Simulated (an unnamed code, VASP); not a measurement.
# Cross-check of H3C2O (liquid gamma-butyrolactone at 320 K) between VASP and the unnamed code

Wanted: the spread between two codes on one cell, functional and k mesh. Of the first pair: The cell is taken from a series of runs on this material, whose earlier steps may have relaxed, scaled, displaced or heated it; both programs get it as it stands.

Program: the unnamed code. Level of theory: plane waves, with VASP 6.6.1 beside it; PBE with D4. Results are calculated unless marked as measured.

## (1) Starting point

The cell holds 180 atoms: 30 O, 60 C and 90 H. Cell: a = 12.380 Å, b = 12.380 Å, c = 12.380 Å, α = 90.0°, β = 90.0°, γ = 90.0°. As first built, before any earlier steps moved the atoms or strained the cell (in the runner's words): 15 gamma-butyrolactone placed at random, at 1.13 g/cm^3; overlaps pushed apart, then 10 ps at 470 K with MMFF94 bonds, angles, torsions, charges and radii (Halgren, J. Comput. Chem. 17, 490 (1996)) in harmonic and 12-6 forms. Snapshot after 20 ps at 320 K and fixed volume.

## (2) the unnamed code: single point, PBE with D4, pair 1

The unnamed code runs on its default PAW (the set named soft_2) files.

A single point takes one fixed geometry, so differences don't come from the geometry; what else differs is listed under the comparison.

Contents of input.yaml:

```yaml
crystal:
  lattice:
    - [12.3805, 0.0, 0.0]
    - [0.0, 12.3805, 0.0]
    - [0.0, 0.0, 12.3805]
  atoms:
    - { symbol: O, position: [0.31292, 0.89386, 0.49877] }
    - { symbol: C, position: [0.27397, 0.88824, 0.58895] }
    - { symbol: C, position: [0.16138, 0.92091, 0.62469] }
    - { symbol: C, position: [0.15, 0.86713, 0.73509] }
    - { symbol: C, position: [0.26735, 0.85971, 0.77286] }
    - { symbol: O, position: [0.33158, 0.85249, 0.67421] }
    - { symbol: H, position: [0.1606, 0.00972, 0.63046] }
    - { symbol: H, position: [0.10132, 0.89684, 0.56438] }
    - { symbol: H, position: [0.09898, 0.91183, 0.79195] }
    - { symbol: H, position: [0.11684, 0.78567, 0.72545] }
    - { symbol: H, position: [0.28451, 0.78748, 0.82068] }
    - { symbol: H, position: [0.29403, 0.93242, 0.81641] }
    - { symbol: O, position: [0.81022, 0.15082, 0.02715] }
    - { symbol: C, position: [0.88013, 0.16146, 0.95889] }
    - { symbol: C, position: [0.99052, 0.10936, 0.95373] }
    - { symbol: C, position: [0.0501, 0.17651, 0.86876] }
    - { symbol: C, position: [0.95755, 0.2204, 0.79954] }
    - { symbol: O, position: [0.86407, 0.22521, 0.87115] }
    - { symbol: H, position: [0.02835, 0.10922, 0.03366] }
    - { symbol: H, position: [0.97794, 0.02485, 0.92857] }
    - { symbol: H, position: [0.09326, 0.24312, 0.9081] }
    - { symbol: H, position: [0.10817, 0.13007, 0.82063] }
    - { symbol: H, position: [0.93682, 0.16608, 0.73222] }
    - { symbol: H, position: [0.97017, 0.30197, 0.76754] }
    - { symbol: O, position: [0.0323, 0.33621, 0.08788] }
    - { symbol: C, position: [0.11488, 0.3681, 0.13096] }
    - { symbol: C, position: [0.14245, 0.3696, 0.25009] }
    - { symbol: C, position: [0.23708, 0.44874, 0.25641] }
    - { symbol: C, position: [0.28638, 0.44054, 0.14322] }
    - { symbol: O, position: [0.19763, 0.40772, 0.07233] }
[... 144 atom lines left out ...]
    - { symbol: H, position: [0.56081, 0.15046, 0.8556] }
    - { symbol: H, position: [0.62683, 0.17497, 0.98017] }
    - { symbol: H, position: [0.45573, 0.02476, 0.96747] }
    - { symbol: H, position: [0.46891, 0.11012, 0.08247] }
    - { symbol: H, position: [0.29298, 0.17042, 0.02371] }
    - { symbol: H, position: [0.32449, 0.14549, 0.88396] }
kpoints:
  mp_grid: { grid: [1, 1, 1] }
hamiltonian:
  xc: pbe
  dispersion: d4
scf:
  occupations: { method: fermi_dirac, width: 0.05 }
output:
  forces: true
  stress: true
  populations: intrinsic
  dos:
    method: { smearing: { sigma: 0.1 } }
    de: 0.1
    projected: { site_lists: { C: [C], H: [H], O: [O] } }
  eigenvalues: true
```

Run with:

```
$ dft run input.yaml --threads 4 --pin off --max-ram 8192MiB --backend cpu --events-out ev --progress --plain --runs-dir out
```

Numbers of over 12 decimals in the logs are rounded to 6 here.

Log:

```text
Engine: dft, aarch64-unknown-linux-gnu
Pseudopotentials: kind: paw
Pseudopotential: O, paw, valence charge 6, recommended cutoff 420 eV (normal), O.paw
Pseudopotential: C, paw, valence charge 4, recommended cutoff 420 eV (normal), C.paw
Pseudopotential: H, paw, valence charge 1, recommended cutoff 420 eV (normal), H.paw
Functional definition: PBE
  parameter kappa = 0.804
  parameter beta = 0.066725
  exchange = pbe_x(kappa = kappa, mu = beta*pi^2/3)
  correlation = pbe_c(beta = beta)
Crystal: 180 atoms, lattice volume = 1897.643 Å³
Basis set: ecut = 420 eV, 37121 PW (Γ), exchange–correlation on 180×180×180 points (8 copies of the dense FFT grid, shifted against one another)
Bands: 435, of which v1, the nominal top of the filled ones, is band 255 counted from 1 (254 counted from 0)
Symmetry: 1 space group operations
Space group: P1 (ITA 1), of the structure as read, at distance tolerance 1.2e-4 Å
k-points: 1
Non-local potential: O, projectors of the file, l = 0: 2, l = 1: 2, l = 2: 1
Non-local potential: C, projectors of the file, l = 0: 2, l = 1: 2, l = 2: 1
Non-local potential: H, projectors of the file, l = 0: 2, l = 1: 1
PAW form: soft (Blöchl's): semilocal exchange-correlation on the pseudo side does not see the compensation charge
PAW one-centre angular grid: O, 110 points (default); XC on 64 Gauss nodes
PAW one-centre angular grid: C, 110 points (default); XC on 64 Gauss nodes
PAW one-centre angular grid: H, 110 points (default); XC on 64 Gauss nodes
Initial density: superposition of atomic densities (neutral atoms: chi_scale 0, normalization atom), corrected by the library's trained network
Initial wavefunctions: pseudopotential atomic-orbital guess
Functional: x = pbe(κ = 0.804, μ = 0.219515), c = pbe(β = 0.066725)
SCF iter   1: F=—  HF=-33516.888576 eV  |F-HF|=—  |Δ(HF+E_count)|=         —  Δρ=5.81e-3  dr2=6.46e-1  ethr=1.77e-3  ⟨swp⟩=6.0  Hψ=1993  notcnv=0  defer=39
preconditioner: auto → Resta (q_TF=auto, 2.192 Å⁻¹)  ε∞=2.4  [insulator: Δε(μ)=4.985 eV  Ē_g=16.330 eV  σ=0.050 eV  W_gap=1.00  n_scr=340 (ndim 8)  ℏωp=19.3 eV  f_vac=0.236  D(μ)=0.00/eV (n_scr^D=0)  ε∞_Penn≈2.4]
SCF iter   2: F=—  HF=-33516.794416 eV  |F-HF|=—  |Δ(HF+E_count)|=   9.42e-2  Δρ=3.25e-3  dr2=1.52e-1  ethr=1.27e-4  ⟨swp⟩=2.0  Hψ=754  notcnv=0  defer=168
SCF iter   3: F=—  HF=-33516.784653 eV  |F-HF|=—  |Δ(HF+E_count)|=   9.76e-3  Δρ=1.39e-3  dr2=4.22e-2  ethr=2.98e-5  ⟨swp⟩=2.0  Hψ=528  notcnv=0  defer=168
SCF iter   4: F=—  HF=-33516.785369 eV  |F-HF|=—  |Δ(HF+E_count)|=   7.16e-4  Δρ=4.01e-4  dr2=3.82e-3  ethr=8.28e-6  ⟨swp⟩=2.0  Hψ=501  notcnv=0  defer=168
SCF iter   5: F=—  HF=-33516.785456 eV  |F-HF|=—  |Δ(HF+E_count)|=   8.70e-5  Δρ=2.16e-4  dr2=9.65e-4  ethr=7.49e-7  ⟨swp⟩=2.0  Hψ=522  notcnv=0  defer=168
SCF iter   6: F=—  HF=-33516.785375 eV  |F-HF|=—  |Δ(HF+E_count)|=   8.09e-5  Δρ=6.78e-5  dr2=9.43e-5  ethr=1.89e-7  ⟨swp⟩=2.0  Hψ=522  notcnv=0  defer=168
SCF iter   7: F=—  HF=-33516.788690 eV  |F-HF|=—  |Δ(HF+E_count)|=   3.32e-3  Δρ=2.75e-5  dr2=1.45e-5  ethr=1.85e-8  ⟨swp⟩=2.0  Hψ=669  notcnv=0  defer=168
SCF iter   8: F=—  HF=-33516.788685 eV  |F-HF|=—  |Δ(HF+E_count)|=   5.77e-6  Δρ=1.97e-5  dr2=6.99e-6  ethr=2.85e-9  ⟨swp⟩=2.0  Hψ=521  notcnv=0  defer=168
SCF iter   9: F=—  HF=-33516.788682 eV  |F-HF|=—  |Δ(HF+E_count)|=   2.87e-6  Δρ=3.35e-6  dr2=3.49e-7  ethr=1.37e-9  ⟨swp⟩=2.0  Hψ=521  notcnv=0  defer=168
SCF iter  10: F=-33516.788681 eV  HF=-33516.788681 eV  |F-HF|=1.09e-7  |Δ(HF+E_count)|=   5.54e-7  Δρ=1.27e-6  dr2=5.19e-8  ethr=1.96e-11  ⟨swp⟩=15.0  Hψ=2584  notcnv=0
SCF 1 converged in 10 iterations: F = -33516.788681 eV  dr2 = 5.19e-8
  greatest PAW one-centre occupation: 0.876 electrons in one spin orbital (limit 2), on the O atom at site 156 (counted from 0), in its partial waves of l = 0
SCF converged after 10 iterations
Free energy (F): -33516.788681 eV
Harris-Foulkes:  -33516.788681 eV  (|F-HF|=1.09e-7)
Internal energy: -33516.788681 eV  (E = F + TS)
E sigma→0 (E₀):  -33516.788681 eV
Fermi energy:    1.454661 eV
--- Per-component energies (eV) ---
  E_band       = -4095.126233
  E_kinetic    = 11938.356760
  E_local      = -39828.154023  (includes V_loc(G=0)·N_el)
  E_nonlocal   = 3222.853089
  E_hartree    = 14759.768282
  E_xc         = -5881.519750
  E_vxc        = -7402.472141  (∫ρ·V_xc dr)
  E_paw        = -10755.296892  (= ΣΔE_a)
  E_vpaw       = -1545.194000  (= ΣTr[D̂ρ^β])
  E_aug_tail   = -0.049999  (compensation charges beyond the density's cutoff)
  E_ewald      = -6963.939485
  E_disp       = -8.806662  (pairwise vdW)
  E_smearing   = -0.000000  (= −TS)
  E_closure    = -0.000000  (closes the sum)
  Σ components = -33516.788681   (vs F -33516.788681, Δ=0.00e0)
--- Forces (eV/Å), atoms counted from 1 ---
  atom   1  O     -0.01481667     0.00195625     0.07799982
  atom   2  C     -0.00723522     0.03217208    -0.24342379
[...]
atom 179  H      0.02710164    -0.02882815    -0.02898021
  atom 180  H      0.00749594    -0.00769007    -0.00223443
  max |Σ_I F_I| component: 6.09e-5 eV/Å
--- Stress (GPa, compression-positive) ---
       -0.198717       0.008154      -0.018590
        0.008155      -0.283690       0.020579
       -0.018591       0.020579      -0.347123
  P = ⅓ Tr σ = -0.2765 GPa (-2.765 kbar)
--- Band table (eV) ---
  k-point 0: bands = [... 251 lower, -1.0076, -0.9619, -0.8880, -0.8715, 3.7469, 3.9370, 4.0115, 4.0448, ... 176 higher]
--- intrinsic populations: 180 sites ---
  site symbol       q [e]
     0      O      6.4809
     1      C      3.4674
     2      C      4.3988
     3      C      4.3312
     4      C      4.1214
     5      O      6.3165
     6      H      0.8062
     7      H      0.8019
     8      H      0.8179
     9      H      0.8217
    10      H      0.7990
    11      H      0.8266
    12      O      6.4676
    13      C      3.4661
    14      C      4.4077
    15      C      4.3415
    16      C      4.1256
    17      O      6.3328
    18      H      0.7773
    19      H      0.8009
    20      H      0.8091
    21      H      0.8229
    22      H      0.8386
    23      H      0.7987
[...]
172      C      4.1292
   173      O      6.3258
   174      H      0.8154
   175      H      0.7878
   176      H      0.8221
   177      H      0.8124
   178      H      0.7982
   179      H      0.8243
  spilling = -0.000000 (of n_electrons = 510.000000)
```

It took 43 s on 4 threads of Arm Neoverse V1, shared host; peak memory 2.6 GiB.

Reading the cycles: dr2 is the Hartree energy of the density residual (eV), the measure of convergence; HF is the Harris–Foulkes estimate of the energy, which meets the free energy F at convergence.

## (3) VASP: single point, PBE with D4, pair 1

The same cell, functional, mesh and smearing now go to VASP, with its own data sets.

Lines of VASP's logs that name or quote its potential files are left out.

Contents of INCAR:

```
SYSTEM = H3C2O
PREC = Accurate
ENCUT = 600
EDIFF = 1E-06
NELM = 120
ISMEAR = -1
SIGMA = 0.05
LREAL = Auto
ALGO = Normal
GGA = PE
IVDW = 13
NBANDS = 384
LORBIT = 11
LWAVE = .FALSE.
LCHARG = .FALSE.
ISIF = 2
LASPH = .TRUE.
GGA_COMPAT = .FALSE.
EFERMI = MIDGAP
NCORE = 4
```

Contents of POSCAR:

```
H3C2O
1.0
   12.3805000000      0.0000000000      0.0000000000
    0.0000000000     12.3805000000      0.0000000000
    0.0000000000      0.0000000000     12.3805000000
O C H
30 60 90
Direct
    0.3129200000      0.8938600000      0.4987700000
    0.3315800000      0.8524900000      0.6742100000
    0.8102200000      0.1508200000      0.0271500000
    0.8640700000      0.2252100000      0.8711500000
    0.0323000000      0.3362100000      0.0878800000
    0.1976300000      0.4077200000      0.0723300000
    0.3491400000      0.1416000000      0.6717700000
    0.4656800000      0.1089500000      0.5370100000
    0.8462300000      0.9637100000      0.3876000000
    0.8654200000      0.8866900000      0.2247600000
    0.6865500000      0.6405000000      0.2742500000
    0.6172900000      0.6997600000      0.4309100000
    0.5314800000      0.2954600000      0.1928400000
    0.6736700000      0.2181900000      0.2736000000
    0.9745600000      0.4771100000      0.6437600000
    0.9665200000      0.5187100000      0.4675000000
    0.1948000000      0.6400300000      0.5803000000
    0.2573400000      0.5862100000      0.7414200000
    0.8541500000      0.8631600000      0.8562600000
    0.6774100000      0.8716700000      0.8155700000
    0.4669200000      0.3930200000      0.4974300000
    0.6478600000      0.3960900000      0.5019200000
    0.1894700000      0.6798700000      0.0110700000
    0.0367600000      0.6134600000      0.0834400000
    0.6531800000      0.5958100000      0.7326000000
    0.5080500000      0.6640200000      0.8167900000
    0.1708100000      0.1002600000      0.1717400000
    0.2673600000      0.9492000000      0.1469200000
    0.5467100000      0.3731900000      0.9215600000
    0.3921800000      0.2835500000      0.9500300000
[... 144 atom lines left out ...]
    0.5608100000      0.1504600000      0.8556000000
    0.6268300000      0.1749700000      0.9801700000
    0.4557300000      0.0247600000      0.9674700000
    0.4689100000      0.1101200000      0.0824700000
    0.2929800000      0.1704200000      0.0237100000
    0.3244900000      0.1454900000      0.8839600000
```

Contents of KPOINTS:

```
Automatic mesh
0
Gamma
1 1 1
0 0 0
```

The projector-augmented-wave data sets are O, C and H (PBE family, release 64).

Run with:

```
$ mpirun -np 16 vasp_gam
```

Log:

```text
[banner, memory and clock lines left out]
running   16 mpi-ranks, on    1 nodes
[...]
LDA part: xc-table for (Slater+PW92), standard interpolation
 POSCAR, INCAR and KPOINTS ok, starting setup
[...]
entering main loop
       N       E                     dE             d eps       ncg     rms          rms(c)
DAV:   1     0.409685489684E+04    0.40969E+04   -0.29228E+05   776   0.139E+03
DAV:   2    -0.692073667953E+03   -0.47889E+04   -0.45308E+04   960   0.311E+02
DAV:   3    -0.115816909258E+04   -0.46610E+03   -0.46159E+03   968   0.991E+01
DAV:   4    -0.116894283097E+04   -0.10774E+02   -0.10730E+02   960   0.166E+01
[...]
DAV:  17    -0.108064540131E+04    0.87403E-05   -0.64281E-05   920   0.175E-02    0.105E-02
DAV:  18    -0.108064539952E+04    0.17838E-05   -0.16075E-05   920   0.892E-03    0.392E-03
DAV:  19    -0.108064539888E+04    0.64300E-06   -0.18920E-06   712   0.427E-03
   1 F= -.10894475E+04 E0= -.10894475E+04  d E =-.441367E-19
```

From OUTCAR (step 3):

```text
  FREE ENERGIE OF THE ION-ELECTRON SYSTEM (eV)
  ---------------------------------------------------
  free  energy   TOTEN  =     -1089.4475105722 eV

  energy  without entropy=    -1089.4475105722  energy(sigma->0) =    -1089.44751057
```

The run ends at a pressure of -0.04 GPa, with forces up to 0.46 eV/Å.

## (4) Comparison

Known differences besides the potentials themselves: the cutoff is 420 eV in the unnamed code and 600 eV in VASP (PREC = Accurate, projectors in real space). Total energies have different zeros and are not compared.

Both answers:

```csv
quantity,unnamed code,VASP,difference
pressure (GPa),-0.28,-0.04,-0.23
gap on the k mesh (eV),4.618,4.612,+0.006
```

Forces on 10 of the 180 atoms, those with the largest forces and the largest differences (eV/Å; atoms numbered as in POSCAR):

```csv
atom,"unnamed code x, y, z","VASP x, y, z"
O14,"0.224, -0.162, 0.149","0.215, -0.288, 0.236"
O15,"-0.041, 0.052, -0.077","0.046, -0.256, 0.258"
O19,"-0.034, 0.012, -0.042","0.307, -0.105, 0.255"
O25,"-0.040, 0.034, 0.057","0.175, -0.093, -0.336"
C39,"-0.436, -0.187, -0.009","-0.225, -0.118, 0.239"
C47,"-0.017, 0.185, 0.401","-0.258, 0.133, 0.171"
C55,"-0.435, 0.252, -0.259","-0.112, 0.359, -0.261"
C63,"-0.198, 0.131, -0.413","-0.122, -0.181, -0.320"
C83,"-0.229, 0.380, 0.054","-0.257, 0.091, 0.225"
C87,"0.388, 0.294, -0.082","0.352, -0.036, -0.040"
```

The forces differ by 100 meV/Å r.m.s., which is 102.9 % of the r.m.s. force of 0.098 eV/Å (both taken over all components). A gap on the mesh is an upper bound, since the band edges may lie between its points.

## (5) the unnamed code: relaxation, PBE with D4

The two programs are compared at the cell with which this relaxation starts, whose forces are those of its first step.

The structure compared here is the start of the unnamed-code relaxation; VASP solves that cell, so the two are compared at the walk's first step.

Contents of input.yaml:

```yaml
crystal:
  lattice:
    - [12.3805, 0.0, 0.0]
    - [0.0, 12.3805, 0.0]
    - [0.0, 0.0, 12.3805]
  atoms:
    - { symbol: O, position: [0.25813, 0.91119, 0.45506] }
    - { symbol: C, position: [0.23967, 0.89792, 0.54994] }
    - { symbol: C, position: [0.1318, 0.90479, 0.59784] }
    - { symbol: C, position: [0.1506, 0.86516, 0.70838] }
    - { symbol: C, position: [0.25995, 0.90193, 0.72693] }
    - { symbol: O, position: [0.3138, 0.8801, 0.62791] }
    - { symbol: H, position: [0.10557, 0.98915, 0.58685] }
    - { symbol: H, position: [0.07666, 0.85469, 0.55875] }
    - { symbol: H, position: [0.08915, 0.89328, 0.7676] }
    - { symbol: H, position: [0.15243, 0.77622, 0.71049] }
    - { symbol: H, position: [0.29607, 0.85303, 0.79022] }
    - { symbol: H, position: [0.27574, 0.98724, 0.74632] }
    - { symbol: O, position: [0.8412, 0.10222, 0.01947] }
    - { symbol: C, position: [0.90391, 0.126, 0.94762] }
    - { symbol: C, position: [0.02174, 0.08128, 0.93315] }
    - { symbol: C, position: [0.06647, 0.14855, 0.83863] }
    - { symbol: C, position: [0.96281, 0.18939, 0.78518] }
    - { symbol: O, position: [0.87556, 0.1868, 0.86079] }
    - { symbol: H, position: [0.07207, 0.08848, 0.00709] }
    - { symbol: H, position: [0.01767, 0.99269, 0.90531] }
    - { symbol: H, position: [0.11137, 0.22116, 0.87037] }
    - { symbol: H, position: [0.10748, 0.10318, 0.78168] }
    - { symbol: H, position: [0.94454, 0.1353, 0.71759] }
    - { symbol: H, position: [0.9712, 0.27661, 0.75763] }
    - { symbol: O, position: [0.03373, 0.34382, 0.07218] }
    - { symbol: C, position: [0.12394, 0.36248, 0.11302] }
    - { symbol: C, position: [0.1449, 0.37828, 0.23535] }
    - { symbol: C, position: [0.25061, 0.43743, 0.23328] }
    - { symbol: C, position: [0.30429, 0.38885, 0.14055] }
    - { symbol: O, position: [0.22445, 0.36192, 0.06018] }
[... 144 atom lines left out ...]
    - { symbol: H, position: [0.63981, 0.13414, 0.9622] }
    - { symbol: H, position: [0.64345, 0.15555, 0.10216] }
    - { symbol: H, position: [0.50555, 0.99407, 0.01392] }
    - { symbol: H, position: [0.44927, 0.10185, 0.09705] }
    - { symbol: H, position: [0.33661, 0.12514, 0.95019] }
    - { symbol: H, position: [0.44109, 0.11572, 0.85496] }
kpoints:
  mp_grid: { grid: [1, 1, 1] }
hamiltonian:
  xc: pbe
  dispersion: d4
scf:
  occupations: { method: fermi_dirac, width: 0.05 }
output:
  forces: true
relax:
  f_tol: 0.06
  max_steps: 150
```

Run with:

```
$ dft run input.yaml --threads 4 --pin off --max-ram 8192MiB --backend cpu --events-out ev --progress --plain --runs-dir out
```

Log:

```text
[...]
Crystal: 180 atoms, lattice volume = 1897.643 Å³
Basis set: ecut = 420 eV, 37121 PW (Γ), exchange–correlation on 180×180×180 points (8 copies of the dense FFT grid, shifted against one another)
Bands: 435, of which v1, the nominal top of the filled ones, is band 255 counted from 1 (254 counted from 0)
Symmetry: 1 space group operations
[...]
k-points: 1
[...]
- { symbol: O, position: [0.549221, 0.375623, -0.080725] }
    - { symbol: C, position: [0.502745, 0.290574, -0.065154] }
    - { symbol: C, position: [0.549163, 0.177522, -0.059936] }
    - { symbol: C, position: [0.459576, 0.112364, -0.00558378] }
    - { symbol: C, position: [0.358131, 0.175084, 0.961736] }
    - { symbol: O, position: [0.393838, 0.286555, 0.947407] }
[...]
- { symbol: H, position: [0.455804, 1.027808, -0.031568] }
    - { symbol: H, position: [0.469437, 0.114215, 0.082462] }
    - { symbol: H, position: [0.294359, 0.174931, 1.023034] }
    - { symbol: H, position: [0.325369, 0.147965, 0.883768] }
```

The job ended after 9.3 min (4 threads of Arm Neoverse V1, shared host; peak memory 2.5 GiB).

(Continued in part 2 of 2.)

[Lines on the potential files, build, host, timing and source positions are cut from VASP's logs without a mark.]

[Logs are printed without paths, hosts, clocks, repeated set-up lines and the standing remarks that a program may print on its own settings, such as how far it seeks lower states.]

[Hosts, paths, dates, database ids (printed as entryN), source tags and the programs' standing remarks are cut or masked in the printed files.]

[VASP runs that did not converge can be left out without a line of their own.]

[The MMFF94 radii named for the starting cell were scaled by 0.96; in molecules described by MMFF94, hydrogen bound to N, O or S took a small fixed 12-6 site in their place.]
